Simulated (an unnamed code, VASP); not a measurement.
# Sn8Te7Se (SnTe0.9Se0.1, rock salt) in two plane-wave programs

Aim: how closely do two programs agree when they are given the same cell, functional and k mesh? The cell is invented: As first built, before any earlier steps moved the atoms or strained the cell (in the runner's words): 1x2x2 conventional cells of the SnTe type (32 atoms: 2 Se, 16 Sn, 14 Te); Te/Se share their sites, the best of 600 random draws by like-pair counts in two shells; start lattice by linear mixing of the end members' cells; atoms moved at random by 0.02 A. It may not be a known or stable phase. Of the first pair: The structure shown is the start of the unnamed-code relaxation below; VASP solves that cell, so the two are compared at the walk's first step.

Main program and level: unnamed code; plane waves, with VASP 6.6.1 beside it; PBE with D3(BJ).

## 1. The structure

The cell holds 32 atoms: 2 Se, 16 Sn and 14 Te. Cell: a = 6.421 Å, b = 12.801 Å, c = 12.820 Å, α = 90.8°, β = 89.0°, γ = 90.9°. It derives from SnTe (SnTe type, space group 225), repeated 1×2×2. As first built, before any earlier steps moved the atoms or strained the cell (in the runner's words): 1x2x2 conventional cells of the SnTe type (32 atoms: 2 Se, 16 Sn, 14 Te); Te/Se share their sites, the best of 600 random draws by like-pair counts in two shells; start lattice by linear mixing of the end members' cells; atoms moved at random by 0.02 A.

## 2. The unnamed code: relaxation, PBE with D3(BJ)

The unnamed code runs on its default PAW (the set named soft_2) files.

The two programs are compared at the cell with which this relaxation starts, whose forces are those of its first step.

Input file input.yaml:

```yaml
crystal:
  lattice:
    - [6.42083, -0.04877, 0.05354]
    - [-0.09755, 12.80077, -0.08653]
    - [0.10709, -0.08653, 12.81891]
  atoms:
    - { symbol: Se, position: [0.47415, 0.00625, 0.49128] }
    - { symbol: Se, position: [0.98139, 0.75693, 0.49218] }
    - { symbol: Sn, position: [0.00877, 0.99625, 0.00284] }
    - { symbol: Sn, position: [0.00619, 0.24775, 0.25441] }
    - { symbol: Sn, position: [0.50076, 0.99835, 0.26636] }
    - { symbol: Sn, position: [0.50767, 0.24644, 0.00282] }
    - { symbol: Sn, position: [0.03015, 0.98723, 0.50141] }
    - { symbol: Sn, position: [0.00921, 0.246, 0.75419] }
    - { symbol: Sn, position: [0.51007, 0.99592, 0.75485] }
    - { symbol: Sn, position: [0.50195, 0.23421, 0.50231] }
    - { symbol: Sn, position: [0.00884, 0.49694, 0.0043] }
    - { symbol: Sn, position: [0.00353, 0.74774, 0.2677] }
    - { symbol: Sn, position: [0.50811, 0.49771, 0.25483] }
    - { symbol: Sn, position: [0.50963, 0.74696, 0.00406] }
    - { symbol: Sn, position: [0.01069, 0.49757, 0.50414] }
    - { symbol: Sn, position: [0.01123, 0.74594, 0.75511] }
    - { symbol: Sn, position: [0.50999, 0.4958, 0.75438] }
    - { symbol: Sn, position: [0.53766, 0.74866, 0.50285] }
    - { symbol: Te, position: [0.49105, 0.00376, 0.99382] }
    - { symbol: Te, position: [0.48956, 0.2547, 0.24511] }
    - { symbol: Te, position: [0.98707, 0.00445, 0.24603] }
    - { symbol: Te, position: [0.9909, 0.25389, 0.99537] }
    - { symbol: Te, position: [0.49156, 0.25256, 0.74464] }
    - { symbol: Te, position: [0.99522, 0.00249, 0.74502] }
    - { symbol: Te, position: [0.98833, 0.25451, 0.49555] }
    - { symbol: Te, position: [0.49152, 0.50387, 0.99581] }
    - { symbol: Te, position: [0.48851, 0.75501, 0.24767] }
    - { symbol: Te, position: [0.99082, 0.50466, 0.24652] }
    - { symbol: Te, position: [0.99167, 0.75367, 0.99428] }
    - { symbol: Te, position: [0.49524, 0.50629, 0.49603] }
    - { symbol: Te, position: [0.49685, 0.75273, 0.74657] }
    - { symbol: Te, position: [0.99345, 0.50263, 0.74627] }
kpoints:
  mp_grid: { grid: [4, 2, 2], shift: [0.5, 0.5, 0.5] }
hamiltonian:
  xc: pbe
  dispersion: d3bj
scf:
  occupations: { method: methfessel_paxton, width: 0.15 }
output:
  forces: true
  stress: true
relax:
  f_tol: 0.02
  max_steps: 25
  cell: { stress_tol: 0.1 }
```

The run is started by

```sh
$ dft run input.yaml --threads 4 --pin off --max-ram 15360MiB --backend cpu --events-out ev --progress --plain --runs-dir out
```

Numbers of over 12 decimals in the logs are rounded to 6 here.

Log:

```text
The last accepted step is kept in <dir> (removed where the run ends without a failure and the disk answers)
Engine: dft, aarch64-unknown-linux-gnu
Pseudopotentials: kind: paw
Pseudopotential: Se, paw, valence charge 16, recommended cutoff 420 eV (normal), Se.paw
Pseudopotential: Sn, paw, valence charge 14, recommended cutoff 420 eV (normal), Sn.paw
Pseudopotential: Te, paw, valence charge 16, recommended cutoff 420 eV (normal), Te.paw
Functional definition: PBE
  parameter kappa = 0.804
  parameter beta = 0.066725
  exchange = pbe_x(kappa = kappa, mu = beta*pi^2/3)
  correlation = pbe_c(beta = beta)
Crystal: 32 atoms, lattice volume = 1053.425 Å³
Basis set: ecut = 420 eV, 20579 PW (Γ), exchange–correlation on 90×180×180 points (8 copies of the dense FFT grid, shifted against one another)
Bands: 288, of which v1, the nominal top of the filled ones, is band 240 counted from 1 (239 counted from 0)
Symmetry: 1 space group operations
Space group: P1 (ITA 1), of the structure as read, at distance tolerance 1.0e-4 Å
k-points: 8 of 16 (time reversal used)
Non-local potential: Se, projectors of the file, l = 0: 2, l = 1: 2, l = 2: 3, l = 3: 1
Non-local potential: Sn, projectors of the file, l = 0: 2, l = 1: 2, l = 2: 2, l = 3: 2
Non-local potential: Te, projectors of the file, l = 0: 2, l = 1: 2, l = 2: 2, l = 3: 2
PAW form: soft (Blöchl's): semilocal exchange-correlation on the pseudo side does not see the compensation charge
PAW one-centre angular grid: Se, 590 points (default); XC on 64 Gauss nodes
PAW one-centre angular grid: Sn, 590 points (default); XC on 64 Gauss nodes
PAW one-centre angular grid: Te, 590 points (default); XC on 64 Gauss nodes
Initial density: superposition of atomic densities (neutral atoms: chi_scale 0, normalization atom), corrected by the library's trained network
Initial wavefunctions: pseudopotential atomic-orbital guess
Functional: x = pbe(κ = 0.804, μ = 0.219515), c = pbe(β = 0.066725)
SCF iter   1: F=—  HF=-205066.592828 eV  |F-HF|=—  |Δ(HF+E_count)|=         —  Δρ=9.67e-4  dr2=3.45e-2  ethr=1.77e-3  ⟨swp⟩=6.4  Hψ=8954  notcnv=0
preconditioner: auto → Resta (q_TF=auto, 2.393 Å⁻¹)  ε∞=4.5  [insulator: Δε(μ)=0.881 eV  Ē_g=7.790 eV  σ=0.150 eV  W_gap=1.00  n_scr=238 (ndim 8)  ℏωp=14.5 eV  f_vac=0.016  D(μ)=-0.01/eV (n_scr^D=0)  ε∞_Penn≈4.5]
SCF iter   2: F=—  HF=-205066.572761 eV  |F-HF|=—  |Δ(HF+E_count)|=   2.01e-2  S|Δr|=    0.00e0  Δρ=5.72e-4  dr2=3.81e-3  ethr=7.19e-6  ⟨swp⟩=3.8  Hψ=5790  notcnv=0
SCF iter   3: F=—  HF=-205066.572933 eV  |F-HF|=—  |Δ(HF+E_count)|=   1.72e-4  S|Δr|=    0.00e0  Δρ=2.57e-4  dr2=8.47e-4  ethr=7.94e-7  ⟨swp⟩=3.0  Hψ=3260  notcnv=0
SCF iter   4: F=—  HF=-205066.573366 eV  |F-HF|=—  |Δ(HF+E_count)|=   4.34e-4  S|Δr|=    0.00e0  Δρ=7.39e-5  dr2=7.68e-5  ethr=1.76e-7  ⟨swp⟩=2.0  Hψ=2655  notcnv=0
SCF iter   5: F=—  HF=-205066.573758 eV  |F-HF|=—  |Δ(HF+E_count)|=   3.92e-4  S|Δr|=    0.00e0  Δρ=1.73e-5  dr2=1.02e-5  ethr=1.60e-8  ⟨swp⟩=2.2  Hψ=3323  notcnv=0
SCF iter   6: F=—  HF=-205066.573760 eV  |F-HF|=—  |Δ(HF+E_count)|=   2.45e-6  S|Δr|=    0.00e0  Δρ=8.53e-6  dr2=1.81e-6  ethr=2.12e-9  ⟨swp⟩=2.0  Hψ=3935  notcnv=0
SCF iter   7: F=—  HF=-205066.573761 eV  |F-HF|=—  |Δ(HF+E_count)|=   1.03e-6  S|Δr|=    0.00e0  Δρ=2.93e-6  dr2=1.42e-7  ethr=3.77e-10  ⟨swp⟩=2.0  Hψ=3935  notcnv=0
SCF iter   8: F=-205066.573762 eV  HF=-205066.573762 eV  |F-HF|=5.33e-9  |Δ(HF+E_count)|=   1.44e-7  S|Δr|=    0.00e0  Δρ=8.92e-7  dr2=1.81e-8  ethr=2.08e-11  ⟨swp⟩=4.0  Hψ=6800  notcnv=0
[...]
SCF iter   4: F=—  HF=-205066.878749 eV  |F-HF|=—  |Δ(HF+E_count)|=   1.38e-7  S|Δr|=    0.00e0  Δρ=8.27e-7  dr2=2.12e-8  ethr=2.08e-11  ⟨swp⟩=2.0  Hψ=4225  notcnv=0
SCF iter   5: F=-205066.878749 eV  HF=-205066.878749 eV  |F-HF|=8.15e-10  |Δ(HF+E_count)|=   4.25e-9  S|Δr|=    0.00e0  Δρ=3.22e-7  dr2=1.22e-9  ethr=1.00e-12  ⟨swp⟩=3.0  Hψ=10400  notcnv=0
WARN: on these k-points the computed levels leave a gap of 0.7567 eV at the electron count, 5.0 widths of the methfessel_paxton smearing (0.1500 eV); against the step filling of these same bands (every level under the gap full, every level over it empty) smearing changes F+E_penalty+E_count by +0.080 meV and its σ→0 estimate by -0.208 meV; at least one of the two is larger in size than the energy tolerance (0.100 meV); an earlier such warning, above, says what to do
SCF 8 converged in 5 iterations: F = -205066.878749 eV  dr2 = 1.22e-9
relax step   8: F+E_penalty+E_count = -205066.87874928 eV  Δ(F+E_penalty+E_count) = +8.886e-3 eV  max|allowed force component| = 1.140e-2 eV/Å  Δτ_max = 0.0000 Å  P = +0.002 GPa  Ω = 996.235 Å³  stress off target by 1.32e-2 GPa  SCF on the basis re-selected at this cell (its energy is not comparable with the rows above)  (5 SCF iters)
basis re-selected at this cell: Δ(F+E_penalty+E_count) = +8.886e-3 eV, ΔP = -0.001 GPa vs the last step (what re-selecting the basis moved, of the pressure what is left beyond the Pulay correction that the steps carried, after the strain that the cell walked since its last selection, with what the two solves' SCF thresholds leave and, on support functions, any second-order correction that the steps lacked; it is no m [...]
dispersion: the relaxed geometry stands within reach of a switch of an atom's C6, across which e_disp changes (each atom's share, over what another start of this relaxation can change, counted as every distance, since the cell relaxes too: site 2 (Sn), some 0.03 eV, crossed with farther neighbours; site 3 (Sn), some 0.03 eV, crossed with farther neighbours; site 4 (Sn), some 0.03 eV, crossed with farther neighbours; site 5 (Sn), some 0.03 eV, crossed with farther neighbours; and 11 more; some 0.40 eV in sum): a start on the other side of the switch can end at another minimum, lower or higher, and the walk did not compare the two: [rest of the remark cut]
SCF converged after 5 iterations
Stability not checked: this state was not tested for a lower state beside it, because cold or Methfessel-Paxton smearing, or corrected tetrahedra, fill the levels in a way that the test cannot read (fill_not_monotonic; see scf.lower_state_search)
Free energy (F): -205066.878749 eV
Harris-Foulkes:  -205066.878749 eV  (|F-HF|=8.15e-10)
Internal energy: -205066.879902 eV  (E = F + TS)
E sigma→0 (E₀):  -205066.879038 eV
Entropy (-TS):   0.001153 eV (0.036 meV/atom)
Fermi energy:    9.575946 eV
Step filling:    the computed levels leave a gap of 0.7567 eV = 5.0 smearing widths at the electron count; against every level under it full and every level over it empty, smearing changes F+E_penalty+E_count by +0.080 meV and its σ→0 estimate by -0.208 meV
--- Per-component energies (eV) ---
  E_band       = -5966.671544
  E_kinetic    = 5731.741917
  E_local      = -37235.805403  (includes V_loc(G=0)·N_el)
  E_nonlocal   = -6059.243592
  E_hartree    = 22641.522354
  E_xc         = -8083.862635
  E_vxc        = -3203.444897  (∫ρ·V_xc dr)
  E_paw        = -135225.268592  (= ΣΔE_a)
  E_vpaw       = -10482.961208  (= ΣTr[D̂ρ^β])
  E_aug_tail   = -0.003493  (compensation charges beyond the density's cutoff)
  E_ewald      = -46823.464521
  E_disp       = -12.495937  (pairwise vdW)
  E_smearing   = 0.001153  (= −TS)
  E_closure    = -0.000000  (closes the sum)
  Σ components = -205066.878749   (vs F -205066.878749, Δ=0.00e0)
--- Forces (eV/Å), atoms counted from 1 ---
  atom   1  Se     0.00098023    -0.01140471    -0.00034193
  atom   2  Se     0.00193168     0.00691689    -0.00033397
  atom   3  Sn     0.00037457    -0.00156043     0.00015541
  atom   4  Sn    -0.00142672    -0.00019168     0.00205254
  atom   5  Sn     0.00007058    -0.00137319     0.00365750
  atom   6  Sn    -0.00073065    -0.00364087    -0.00040284
  atom   7  Sn     0.00036808     0.00313832    -0.00141080
  atom   8  Sn    -0.00109581     0.00012044    -0.00126008
  atom   9  Sn     0.00014557     0.00036239    -0.00218754
  atom  10  Sn    -0.00071624     0.00190252     0.00187046
  atom  11  Sn    -0.00111639    -0.00018579    -0.00113360
  atom  12  Sn    -0.00038930     0.00073647     0.00391642
  atom  13  Sn    -0.00146050     0.00015734     0.00104356
  atom  14  Sn     0.00011446     0.00086983    -0.00087277
  atom  15  Sn    -0.00146128     0.00148083     0.00049944
  atom  16  Sn     0.00010735     0.00153187    -0.00289573
  atom  17  Sn    -0.00079482     0.00198852    -0.00164015
  atom  18  Sn    -0.00002188     0.00041498    -0.00023528
  atom  19  Te     0.00021807     0.00119880     0.00115583
  atom  20  Te     0.00207024     0.00211144    -0.00183730
  atom  21  Te     0.00027679     0.00383915     0.00056712
  atom  22  Te     0.00017684     0.00066911     0.00016465
  atom  23  Te     0.00214011     0.00157437     0.00106835
  atom  24  Te    -0.00015752     0.00123132     0.00147433
  atom  25  Te     0.00136511     0.00117605    -0.00135429
  atom  26  Te     0.00050735     0.00121047     0.00042062
  atom  27  Te    -0.00085779    -0.00219151    -0.00087871
  atom  28  Te     0.00058286    -0.00451329    -0.00235300
  atom  29  Te    -0.00082713     0.00072964    -0.00092227
  atom  30  Te     0.00072150    -0.00294557     0.00065369
  atom  31  Te    -0.00169538    -0.00282871    -0.00037995
  atom  32  Te     0.00060062    -0.00252470     0.00173778
  max |Σ_I F_I| component: 2.51e-6 eV/Å
--- Stress (GPa, compression-positive) ---
       -0.010198       0.001358      -0.001645
        0.001358       0.012087       0.003299
       -0.001645       0.003299       0.003439
  P = ⅓ Tr σ = 0.0018 GPa (0.018 kbar)
--- Relaxed structure (7 steps of the walk, 7 accepted, 1 SCFs on fresh bases) ---
  F+E_penalty+E_count = -205066.87874928 eV   max|allowed force component| = 1.140e-2 eV/Å   (the final SCF, on the basis selected at the relaxed cell)
  cell:  # Å, volume = 996.2355 Å³
    - [6.306006, -0.00433456, 0.016024]
    - [-0.00918047, 12.564426, -0.00578906]
    - [0.032336, -0.00556397, 12.573845]
  atoms:
    - { symbol: Se, position: [0.484290, 0.00161937, 0.496598] }
    - { symbol: Se, position: [0.985529, 0.749715, 0.496774] }
    - { symbol: Sn, position: [0.00561873, 0.999603, 0.0014363] }
    - { symbol: Sn, position: [0.00226433, 0.250200, 0.251864] }
    - { symbol: Sn, position: [0.501518, 1.000141, 0.262439] }
    - { symbol: Sn, position: [0.503408, 0.248977, 0.00101343] }
    - { symbol: Sn, position: [0.030726, 0.993729, 0.501237] }
    - { symbol: Sn, position: [0.00358595, 0.250125, 0.751554] }
    - { symbol: Sn, position: [0.505296, 0.999642, 0.749451] }
    - { symbol: Sn, position: [0.505037, 0.239871, 0.500948] }
    - { symbol: Sn, position: [0.0038178, 0.500504, 0.00124622] }
    - { symbol: Sn, position: [0.0021432, 0.749464, 0.262712] }
    - { symbol: Sn, position: [0.502794, 0.499372, 0.251931] }
    - { symbol: Sn, position: [0.506058, 0.749793, 0.00165533] }
    - { symbol: Sn, position: [0.00651138, 0.507351, 0.501212] }
    - { symbol: Sn, position: [0.00579368, 0.749401, 0.749608] }
    - { symbol: Sn, position: [0.504014, 0.498929, 0.751638] }
    - { symbol: Sn, position: [0.531810, 0.753716, 0.501418] }
    - { symbol: Te, position: [0.494875, 0.000309667, 0.997530] }
    - { symbol: Te, position: [0.493042, 0.250474, 0.247953] }
    - { symbol: Te, position: [0.992082, 0.000326552, 0.248274] }
    - { symbol: Te, position: [0.994256, 0.250582, 0.998163] }
    - { symbol: Te, position: [0.494380, 0.250196, 0.747962] }
    - { symbol: Te, position: [0.996106, 0.000353188, 0.748208] }
    - { symbol: Te, position: [0.994026, 0.250141, 0.498280] }
    - { symbol: Te, position: [0.494547, 0.500189, 0.998237] }
    - { symbol: Te, position: [0.492621, 0.750674, 0.248502] }
    - { symbol: Te, position: [0.993559, 0.500594, 0.248122] }
    - { symbol: Te, position: [0.995276, 0.750421, 0.997730] }
    - { symbol: Te, position: [0.495217, 0.500897, 0.498335] }
    - { symbol: Te, position: [0.496639, 0.750204, 0.748505] }
    - { symbol: Te, position: [0.994900, 0.500359, 0.748173] }
```

Wall time 15 min (4 threads of Arm Neoverse V1, shared host); peak memory 5.8 GiB.

[end of part 1 of 2]

[Lines on the potential files, build, host, timing and source positions are cut from VASP's logs without a mark.]

[Logs are printed without paths, hosts, clocks, repeated set-up lines and the standing remarks that a program may print on its own settings, such as how far it seeks lower states.]

[Hosts, paths, dates, database ids (printed as entryN), source tags and the programs' standing remarks are cut or masked in the printed files.]

[VASP runs that did not converge can be left out without a line of their own.]
